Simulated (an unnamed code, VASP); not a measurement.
# LiF in two plane-wave programs

Wanted: the spread between two codes on one cell, functional and k mesh. The cell is taken from a series of runs on this material, whose earlier steps may have relaxed or scaled it; both programs get it as it stands.

Main program and level: unnamed code; plane waves, with VASP 6.6.1 beside it; relaxation of cell and atoms at LDA.

**1. Set-up**

Symmetry: Pm-3m, No. 221, cubic system. Conventional cell: a = 2.466 Å, b = 2.466 Å, c = 2.466 Å, α = 90.00°, β = 90.00°, γ = 90.00°. Nearest to Li lie 8 F at 2.14 Å. Nearest to F lie 8 Li at 2.14 Å. Farther neighbours and most contacts between anions are not listed.

As a file:

```
Li F
1.0
     2.46597    0.00000    0.00000
     0.00000    2.46597    0.00000
     0.00000    0.00000    2.46597
Li F
1 1
Direct
  0.00000 0.00000 0.00000
  0.50000 0.50000 0.50000
```

**2. VASP: relaxation of cell and atoms, LDA**

The relaxed volume is the usual yardstick between codes: its relative difference is about their pressure difference at one cell divided by the bulk modulus.

Lines of VASP's logs that name or quote its potential files are left out.

File INCAR:

```
SYSTEM = LiF
PREC = Accurate
ENCUT = 750
EDIFF = 1E-07
NELM = 120
ISMEAR = 0
SIGMA = 0.02
LREAL = .FALSE.
ALGO = Normal
GGA = PW92
NBANDS = 11
LORBIT = 11
LWAVE = .FALSE.
LCHARG = .FALSE.
ISIF = 3
IBRION = 2
NSW = 80
EDIFFG = -0.005
LASPH = .TRUE.
GGA_COMPAT = .FALSE.
NELMIN = 4
EFERMI = MIDGAP
KPAR = 2
```

File POSCAR:

```
LiF
1.0
    2.4659720000      0.0000000000      0.0000000000
    0.0000000000      2.4659720000      0.0000000000
    0.0000000000      0.0000000000      2.4659720000
Li F
1 1
Direct
    0.0000000000      0.0000000000      0.0000000000
    0.5000000000      0.5000000000      0.5000000000
```

File KPOINTS:

```
Automatic mesh
0
Gamma
8 8 8
0 0 0
```

Potentials, in the order of the species: Li_sv and F (LDA family, release 64).

Run with:

```sh
> mpirun -np 2 vasp_std
```

Numbers of over 12 decimals in the logs are rounded to 6 here.

What it wrote:

```text
[banner, memory and clock lines left out]
running    2 mpi-ranks, on    1 nodes
 distrk:  each k-point on    1 cores,    2 groups
 distr:  one band on    1 cores,    1 groups

 POSCAR found type information on POSCAR LiF
 POSCAR found :  2 types and       2 ions
|                                                                             |
|               ----> ADVICE to this user running VASP <----                  |
|                                                                             |
|     You enforced a specific xc type in the INCAR file but a different       |
|     [... a line on the potential file left out ...]
|     I HOPE YOU KNOW WHAT YOU ARE DOING!                                     |
|                                                                             |

 LDA part: xc-table for (Slater(with rela. corr.)+PW92), standard interpolation
 POSCAR, INCAR and KPOINTS ok, starting setup
 FFT: planning ... GRIDC
 FFT: planning ... GRID_SOFT
 FFT: planning ... GRID
 WAVECAR not read
 entering main loop
       N       E                     dE             d eps       ncg     rms          rms(c)
DAV:   1     0.428380948881E+02    0.42838E+02   -0.68351E+03   778   0.123E+03
DAV:   2    -0.882795667365E+01   -0.51666E+02   -0.50742E+02   925   0.231E+02
DAV:   3    -0.104109222640E+02   -0.15830E+01   -0.15792E+01   972   0.355E+01
DAV:   4    -0.104327831740E+02   -0.21861E-01   -0.21850E-01   905   0.438E+00
DAV:   5    -0.104331108630E+02   -0.32769E-03   -0.32769E-03   944   0.424E-01    0.419E+00
DAV:   6    -0.994972533039E+01    0.48339E+00   -0.22262E+00   845   0.975E+00    0.132E+00
DAV:   7    -0.992998553101E+01    0.19740E-01   -0.18583E-02  1018   0.124E+00    0.775E-01
DAV:   8    -0.991956180108E+01    0.10424E-01   -0.13568E-02  1097   0.119E+00    0.994E-02
DAV:   9    -0.991955960824E+01    0.21928E-05   -0.62070E-04   887   0.257E-01    0.418E-02
DAV:  10    -0.991956524171E+01   -0.56335E-05   -0.39757E-05   928   0.528E-02    0.550E-03
DAV:  11    -0.991956473639E+01    0.50532E-06   -0.12345E-06  1060   0.974E-03    0.201E-03
DAV:  12    -0.991956468128E+01    0.55109E-07   -0.26822E-07   857   0.457E-03
   1 F= -.99195647E+01 E0= -.99195647E+01  d E =-.991956E+01
 curvature:   0.00 expect dE= 0.000E+00 dE for cont linesearch  0.000E+00
 trial: gam= 0.00000 g(F)=  0.000E+00 g(S)=  0.230E-03 ort = 0.000E+00 (trialstep = 0.100E+01)
 search vector abs. value=  0.230E-03
 bond charge predicted
       N       E                     dE             d eps       ncg     rms          rms(c)
DAV:   1    -0.992120638872E+01   -0.16417E-02   -0.27187E-02   782   0.148E+00    0.316E-01
DAV:   2    -0.991977570307E+01    0.14307E-02   -0.77758E-03   848   0.627E-01    0.608E-02
DAV:   3    -0.991974002615E+01    0.35677E-04   -0.57223E-05   897   0.749E-02    0.345E-02
DAV:   4    -0.991972244876E+01    0.17577E-04   -0.18559E-05  1100   0.363E-02    0.246E-03
DAV:   5    -0.991972244867E+01    0.86288E-10   -0.63148E-07   848   0.794E-03
   2 F= -.99197224E+01 E0= -.99197224E+01  d E =-.157767E-03
 trial-energy change:   -0.000158  1 .order   -0.000161   -0.000230   -0.000092
 step:   1.8623(harm=  1.6620)  dis= 0.00000  next Energy=    -9.919760 (dE=-0.195E-03)
 bond charge predicted
       N       E                     dE             d eps       ncg     rms          rms(c)
DAV:   1    -0.992084799966E+01   -0.11256E-02   -0.20225E-02   779   0.127E+00    0.272E-01
DAV:   2    -0.991978506073E+01    0.10629E-02   -0.57566E-03   845   0.540E-01    0.526E-02
DAV:   3    -0.991975847631E+01    0.26584E-04   -0.42187E-05   889   0.646E-02    0.298E-02
DAV:   4    -0.991974538645E+01    0.13090E-04   -0.13858E-05  1100   0.313E-02    0.212E-03
DAV:   5    -0.991974538740E+01   -0.95679E-09   -0.47205E-07   842   0.688E-03
   3 F= -.99197454E+01 E0= -.99197454E+01  d E =-.180706E-03
 curvature:  -0.75 expect dE=-0.321E-05 dE for cont linesearch -0.321E-05
 trial: gam= 0.00000 g(F)=  0.332E-62 g(S)=  0.425E-05 ort =-0.313E-04 (trialstep = 0.117E+01)
 search vector abs. value=  0.425E-05
 reached required accuracy - stopping structural energy minimisation
```

From OUTCAR (step 2):

```text
ion  position               nearest neighbor table
   1  0.000  0.000  0.000-   2 2.14   2 2.14   2 2.14   2 2.14   2 2.14   2 2.14   2 2.14   2 2.14

  LATTYP: Found a simple cubic cell.
 ALAT       =     2.4659720000

 Subroutine GETGRP returns: Found 48 space group operations
 (whereof 48 operations were pure point group operations)

The static configuration has the point symmetry O_h .

 Found     35 irreducible k-points:

   k-points           NKPTS =     35   k-points in BZ     NKDIM =     35   number of bands    NBANDS=     11

   dimension x,y,z NGX =    24 NGY =   24 NGZ =   24
   dimension x,y,z NGXF=    48 NGYF=   48 NGZF=   48

   ENCUT  =  750.0 eV  55.12 Ry    7.42 a.u.   5.51  5.51  5.51*2*pi/ulx,y,z

   NELECT =      10.0000    total number of electrons

 k-points in reciprocal lattice and weights: Automatic mesh
   0.00000000  0.00000000  0.00000000       0.002
   0.12500000  0.00000000  0.00000000       0.012
   0.25000000  0.00000000  0.00000000       0.012
   0.37500000  0.00000000  0.00000000       0.012
   0.50000000  0.00000000  0.00000000       0.006
   0.12500000  0.12500000  0.00000000       0.023
   0.25000000  0.12500000  0.00000000       0.047
   0.37500000  0.12500000  0.00000000       0.047
   0.50000000  0.12500000  0.00000000       0.023
[...]
0.50000000  0.50000000  0.37500000       0.012
   0.50000000  0.50000000  0.50000000       0.002

 average (electrostatic) potential at core
       1 -63.5622       2 -75.5098

 E-fermi :   4.8879

 k-point     1 :       0.0000    0.0000    0.0000
  band No.  band energies     occupation
      1     -40.8560      2.00000
      2     -20.2457      2.00000
      3      -0.1111      2.00000
      4      -0.1111      2.00000
      5      -0.1111      2.00000
      6       9.0667      0.00000
      7      19.8479      0.00000
      8      19.8479      0.00000
      9      22.6128      0.00000
     10      22.6128      0.00000
    ...

 k-point     2 :       0.1250    0.0000    0.0000
  band No.  band energies     occupation
      1     -40.8436      2.00000
      2     -20.1662      2.00000
      3      -0.7325      2.00000
      4      -0.0432      2.00000
      5      -0.0432      2.00000
      6       9.4013      0.00000
      7      18.1628      0.00000
      8      20.2339      0.00000
      9      22.5106      0.00000
     10      22.5106      0.00000
    ...

 k-point     3 :       0.2500    0.0000    0.0000
  band No.  band energies     occupation
      1     -40.8136      2.00000
      2     -19.9661      2.00000
      3      -2.0407      2.00000
      4       0.1247      2.00000
      5       0.1247      2.00000
      6       9.9198      0.00000
      7      16.5964      0.00000
      8      21.3900      0.00000
      9      22.2213      0.00000
     10      22.2213      0.00000
    ...

  Total        0.0076677      0.0076677      0.0076677      0.0000000      0.0000000      0.0000000
  in kB        0.8254969      0.8254969      0.8254969      0.0000000      0.0000000      0.0000000
  external PRESSURE =       0.8254969 kB  Pullay stress =       0.0000000 kB

  energy-cutoff  :      750.00
  volume of cell :       14.88
      direct lattice vectors                 reciprocal lattice vectors
     2.459729900  0.000000000 -0.000000000     0.406548703 -0.000000000 -0.000000000
     0.000000000  2.459729900  0.000000000    -0.000000000  0.406548703 -0.000000000
     0.000000000  0.000000000  2.459729900     0.000000000 -0.000000000  0.406548703

 POSITION                                       TOTAL-FORCE (eV/Angst)
 -----------------------------------------------------------------------------------
      0.00000      0.00000      0.00000         0.000000      0.000000      0.000000
      1.22986      1.22986      1.22986        -0.000000     -0.000000      0.000000
 -----------------------------------------------------------------------------------
    total drift:                                0.000000     -0.000000     -0.000000

  FREE ENERGIE OF THE ION-ELECTRON SYSTEM (eV)
  ---------------------------------------------------
  free  energy   TOTEN  =        -9.9197453874 eV

  energy  without entropy=       -9.9197453874  energy(sigma->0) =       -9.91974539

 reached required accuracy - stopping structural energy minimisation

 total charge
# of ion       s       p       d       tot
------------------------------------------
    1        2.012   0.061   0.000   2.073
    2        1.721   4.386   0.000   6.107
--------------------------------------------------
tot          3.733   4.447   0.000   8.180

[... 3 further parts left out ...]
```

The gap is read on the k-mesh alone, so it is an upper bound where the band edges lie off the mesh. The run keeps the 48 symmetry operations of its start, so it cannot find a distortion of lower symmetry.

**3. The unnamed code: relaxation of cell and atoms, LDA**

The unnamed code runs on its default PAW (the set named soft_2) files.

The same cell, functional (in two slightly different forms), mesh and smearing now go to the unnamed code, which takes its cutoff from its data sets.

File input.yaml:

```yaml
crystal:
  lattice:
    - [2.4659716441, 0.0, 0.0]
    - [0.0, 2.4659716441, 0.0]
    - [0.0, 0.0, 2.4659716441]
  atoms:
    - { symbol: Li, position: [0.0, 0.0, 0.0] }
    - { symbol: F, position: [0.5, 0.5, 0.5] }
kpoints:
  mp_grid: { grid: [8, 8, 8] }
hamiltonian:
  xc: lda
scf:
  occupations: { method: gaussian, width: 0.02 }
output:
  forces: true
  stress: true
  eigenvalues: true
  write_density: true
  write_potential: true
  elf: true
  volumetric_format: npy
relax:
  adjacent_minimum: "off"
  f_tol: 0.005
  max_steps: 80
  cell: { stress_tol: 0.05 }
```

Run with:

```sh
> dft run input.yaml --threads 4 --pin off --max-ram 7168MiB --backend cpu --events-out ev --progress --plain --runs-dir out
```

What it wrote:

```text
Engine: dft, aarch64-unknown-linux-gnu
Pseudopotentials: kind: paw
Pseudopotential: Li, paw, valence charge 3, recommended cutoff 420 eV (normal), Li.paw
Pseudopotential: F, paw, valence charge 7, recommended cutoff 420 eV (normal), F.paw
Functional definition: SPW92
  exchange = slater_x
  correlation = pw_c
Crystal: 2 atoms, lattice volume = 14.996 Å³
Basis set: ecut = 420 eV, 257 PW (Γ)
Bands: 9, of which v1, the nominal top of the filled ones, is band 5 counted from 1 (4 counted from 0)
Symmetry: 48 space group operations
Space group: Pm-3m (ITA 221), of the structure as read, at distance tolerance 2.5e-5 Å
k-points: 35 of 512
Non-local potential: Li, projectors of the file, l = 0: 3, l = 1: 2, l = 2: 1
Non-local potential: F, projectors of the file, l = 0: 2, l = 1: 2, l = 2: 1
PAW form: soft (Blöchl's): semilocal exchange-correlation on the pseudo side does not see the compensation charge
PAW frozen core: F, regenerated for the run's functional, and the local potential with it (the file was generated under x = pbe(κ = 0.804, μ = 0.219515), c = pbe(β = 0.066725))
PAW one-centre angular grid: Li, 110 points (default); XC on 64 Gauss nodes
PAW one-centre angular grid: F, 110 points (default); XC on 64 Gauss nodes
Initial density: superposition of atomic densities (neutral atoms: chi_scale 0, normalization atom), corrected by the library's trained network
Initial wavefunctions: pseudopotential atomic-orbital guess
Functional: x = slater, c = lda
SCF iter   1: F=—  HF=-998.130713 eV  |F-HF|=—  |Δ(HF+E_count)|=         —  Δρ=2.21e-2  dr2=5.09e-2  ethr=1.77e-3  ⟨swp⟩=5.1  Hψ=1951  notcnv=0
preconditioner: auto → none  [insulator: Δε(μ)=8.049 eV  Ē_g=22.305 eV  σ=0.020 eV  W_gap=1.00  n_scr=6 (ndim 8)  ℏωp=27.1 eV  f_vac=0.000  D(μ)=0.00/eV (n_scr^D=0)  ε∞_Penn≈2.5]
SCF iter   2: F=—  HF=-998.111932 eV  |F-HF|=—  |Δ(HF+E_count)|=   1.88e-2  Δρ=9.67e-3  dr2=5.25e-3  ethr=5.09e-4  ⟨swp⟩=2.8  Hψ=853  notcnv=0
SCF iter   3: F=—  HF=-998.109511 eV  |F-HF|=—  |Δ(HF+E_count)|=   2.42e-3  Δρ=2.11e-3  dr2=3.72e-4  ethr=5.25e-5  ⟨swp⟩=2.3  Hψ=573  notcnv=0
SCF iter   4: F=—  HF=-998.109169 eV  |F-HF|=—  |Δ(HF+E_count)|=   3.42e-4  Δρ=3.93e-4  dr2=7.25e-6  ethr=3.72e-6  ⟨swp⟩=2.1  Hψ=568  notcnv=0
SCF iter   5: F=—  HF=-998.109160 eV  |F-HF|=—  |Δ(HF+E_count)|=   8.50e-6  Δρ=4.91e-5  dr2=3.11e-7  ethr=7.25e-8  ⟨swp⟩=3.0  Hψ=490  notcnv=0
SCF iter   6: F=-998.109160 eV  HF=-998.109160 eV  |F-HF|=2.24e-10  |Δ(HF+E_count)|=   1.17e-7  Δρ=1.92e-6  dr2=4.16e-10  ethr=1.00e-9  ⟨swp⟩=6.6  Hψ=1429  notcnv=0
SCF 1 converged in 6 iterations: F = -998.109160 eV  dr2 = 4.16e-10
  greatest PAW one-centre occupation: 1.000 electrons in one spin orbital (limit 2), on the Li atom at site 0 (counted from 0), in its partial waves of l = 0
relax step   1: F+E_penalty+E_count = -998.10916033 eV  Δ(F+E_penalty+E_count) = +0.000e0 eV  max|allowed force component| = 5.403e-30 eV/Å  Δτ_max = 0.0000 Å  P = -0.015 GPa  Ω = 14.996 Å³  (6 SCF iters, dr2 threshold 1.00e-7 eV, accepted)
Initial density: handed on by an earlier stage of this run
Initial wavefunctions: pseudopotential atomic-orbital guess (no wavefunctions were taken with the density)
iter 1 solved again at ethr=5.89e-6 eV; its pass at ethr=3.10e-3 eV (dr2=5.89e-4 eV) is discarded
SCF iter   1: F=—  HF=-998.109160 eV  |F-HF|=—  |Δ(HF+E_count)|=         —  Δρ=3.31e-6  dr2=6.17e-10  ethr=5.89e-6  ⟨swp⟩=1.4  Hψ=2552  notcnv=0
eigensolver tolerance schedule: the retry pair's looser diagonalisation over-reported the residual by 955077.47 of it (diagonalisation noise at an unbounded share of the residual, at the tolerance the schedule requests for it); recorded, not acted on — ethr = c·dr2/N_el stays at c = 1.0e-1
preconditioner: auto → none  [insulator: Δε(μ)=8.295 eV  Ē_g=22.531 eV  σ=0.020 eV  W_gap=1.00  n_scr=6 (ndim 8)  ℏωp=27.1 eV  f_vac=0.000  D(μ)=0.00/eV (n_scr^D=0)  ε∞_Penn≈2.4]
SCF iter   2: F=—  HF=-998.109160 eV  |F-HF|=—  |Δ(HF+E_count)|=   5.21e-7  Δρ=2.81e-6  dr2=3.34e-10  ethr=6.17e-12  ⟨swp⟩=3.1  Hψ=589  notcnv=0
SCF iter   3: F=—  HF=-998.109160 eV  |F-HF|=—  |Δ(HF+E_count)|=  1.18e-10  Δρ=1.21e-6  dr2=6.45e-11  ethr=3.34e-12  ⟨swp⟩=2.3  Hψ=429  notcnv=0
SCF iter   4: F=-998.109160 eV  HF=-998.109160 eV  |F-HF|=2.39e-12  |Δ(HF+E_count)|=  2.11e-11  Δρ=2.65e-7  dr2=3.71e-12  ethr=1.00e-12  ⟨swp⟩=2.7  Hψ=1115  notcnv=0
SCF 2 converged in 4 iterations: F = -998.109160 eV  dr2 = 3.71e-12
relax step   2: F+E_penalty+E_count = -998.10916033 eV  Δ(F+E_penalty+E_count) = -1.165e-10 eV  max|allowed force component| = 1.586e-30 eV/Å  Δτ_max = 0.0000 Å  P = -0.016 GPa  Ω = 14.996 Å³  stress off target by 1.55e-2 GPa  SCF on the basis re-selected at this cell (its energy is not comparable with the rows above)  (4 SCF iters)
basis re-selected at this cell: Δ(F+E_penalty+E_count) = -1.165e-10 eV, ΔP = -0.000 GPa vs the last step (what re-selecting the basis moved, of the pressure what is left beyond the Pulay correction that the steps carried, after the strain that the cell walked since its last selection, with what the two solves' SCF thresholds leave and, on support functions, any second-order correction that the steps lacked; it is no  [...]
SCF converged after 4 iterations
Free energy (F): -998.109160 eV
Harris-Foulkes:  -998.109160 eV  (|F-HF|=2.39e-12)
Internal energy: -998.109160 eV  (E = F + TS)
E sigma→0 (E₀):  -998.109160 eV
Fermi energy:    6.853007 eV
--- Per-component energies (eV) ---
  E_band       = -108.476161
  E_kinetic    = 229.359449
  E_local      = -605.575054  (includes V_loc(G=0)·N_el)
  E_nonlocal   = 42.869499
  E_hartree    = 210.073674
  E_xc         = -89.935827
  E_vxc        = -116.547324  (∫ρ·V_xc dr)
  E_paw        = -206.207442  (= ΣΔE_a)
  E_vpaw       = -78.731999  (= ΣTr[D̂ρ^β])
  E_aug_tail   = 0.001941  (compensation charges beyond the density's cutoff)
  E_ewald      = -578.808652
  E_core_change = 0.113252  (= ΣΔE_core)
  E_smearing   = -0.000000  (= −TS)
  E_closure    = -0.000000  (closes the sum)
  Σ components = -998.109160   (vs F -998.109160, Δ=0.00e0)
--- Forces (eV/Å), atoms counted from 1 ---
  atom   1  Li     0.00000000     0.00000000    -0.00000000
  atom   2  F      0.00000000    -0.00000000    -0.00000000
  max |Σ_I F_I| component: 3.14e-30 eV/Å
--- Stress (GPa, compression-positive) ---
       -0.015530      -0.000000      -0.000000
       -0.000000      -0.015530       0.000000
        0.000000       0.000000      -0.015530
  P = ⅓ Tr σ = -0.0155 GPa (-0.155 kbar)
--- Band table (eV; the first three rows and the last of 35) ---
  k-point 0: bands = ["-38.8181", "-18.2245", "1.8990", "1.8990", "1.8990", "11.0006", "21.8142", "21.8142", "24.5017"]
  k-point 1: bands = ["-38.8061", "-18.1467", "1.2818", "1.9643", "1.9643", "11.3359", "20.1100", "22.1973", "24.4027"]
  k-point 2: bands = ["-38.7770", "-17.9512", "-0.0147", "2.1295", "2.1295", "11.8639", "18.5322", "23.3451", "24.1250"]
  k-point 34: bands = ["-38.6128", "-16.3515", "0.0305", "0.0305", "0.0305", "13.6598", "13.6598", "13.6598", "28.0996"]
--- Relaxed structure (1 steps of the walk, 1 accepted, 1 SCFs on fresh bases) ---
  F+E_penalty+E_count = -998.10916033 eV   max|allowed force component| = 1.586e-30 eV/Å   (the final SCF, on the basis selected at the relaxed cell)
  cell:  # Å, volume = 14.9956 Å³
    - [2.4659716441, 0.0, 0.0]
    - [0.0, 2.4659716441, 0.0]
    - [0.0, 0.0, 2.4659716441]
  atoms:
    - { symbol: Li, position: [0.0, 0.0, 0.0] }
    - { symbol: F, position: [0.5, 0.5, 0.5] }
```

Elapsed: 1.1 s, on 4 threads of Arm Neoverse N1, shared host; peak memory 0.26 GiB.

**4. Comparison**

Known differences besides the PAW data sets themselves: the cutoff is 420 eV in the unnamed code and 750 eV in VASP; the unnamed code makes its cores anew for this functional, VASP keeps those of its LDA data sets; the unnamed code adds a Pulay correction to the stress that steers its cell, VASP none. Total energies have different zeros and are not compared.

The two programs side by side:

```csv
quantity,unnamed code,VASP,difference
volume (Å³),15.00,14.88,+0.76 %
"edge a after relaxation, in the typed setting (Å)",2.466,2.460,+0.26 %
```

(Continued in part 2 of 2.)

[Lines on the potential files, build, host, timing and source positions are cut from VASP's logs without a mark.]

[Logs are printed without paths, hosts, clocks, repeated set-up lines and the standing remarks that a program may print on its own settings, such as how far it seeks lower states.]

[Hosts, paths, dates, database ids (printed as entryN), source tags and the programs' standing remarks are cut or masked in the printed files.]
